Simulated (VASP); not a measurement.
Write the native input for VASP 6.6.1 that does the following.

- Task: single point
- Functional: PBE
- Dispersion: D3(BJ)
- Potentials or basis: VASP PAW PBE potentials, release 64 (Si)
- Cutoff: 520 eV
- k mesh: 24 × 24 × 14
- Occupations: gaussian, width 0.15 eV
- Spin: no spin polarisation
- Dipole correction: no
- Further INCAR settings: ALGO = Normal; EDIFF = 1e-06; NBANDS = 11

The structure of Si lies in POSCAR:

```
Si
1.0
    2.6369973380      0.0000000000      0.0164812334
   -1.3184986690      2.2837066844     -0.0082406167
    0.0281811968      0.0000000000      4.5089914857
Si
2
Direct
    0.3333333333      0.6666666667      0.2500000000
    0.6666666667      0.3333333333      0.7500000000
```

This cell differs from its parent crystal: strain +0.0125 x Voigt [0, 0, 0, 0, 1, 0].

The input as run:

INCAR

```
SYSTEM = Si
  ALGO = Normal
  EDIFF = 1E-6
  ENCUT = 520
  GGA = PE
  ISIF = 2
  ISMEAR = 0
  IVDW = 12
  LASPH = .TRUE.
  LCHARG = .FALSE.
  LREAL = .FALSE.
  LWAVE = .FALSE.
  NBANDS = 11
  NELM = 60
  PREC = Accurate
  SIGMA = 0.15
```

KPOINTS

```
k-points
0
G
  24 24 14
  0 0 0
```

Potentials or basis: VASP PAW PBE potentials, release 64 (Si).

The run is started by

```sh
$ cat potpaw_PBE.64/Si/POTCAR > POTCAR
$ mpirun -np 1 vasp_std > vasp.out
```

It gave:

The pressure is -0.1 GPa. The band gap on the k mesh is zero (bands 4 and 5 overlap by 13.28 eV) and the dispersion energy per atom is -0.458 eV.

Caveat: the cell differs from its parent crystal (strain +0.0125 x Voigt [0, 0, 0, 0, 1, 0]).

Run time: 8 min on 1 thread of Intel Xeon 8259CL, with other jobs on the host, peak memory 0.57 GiB.
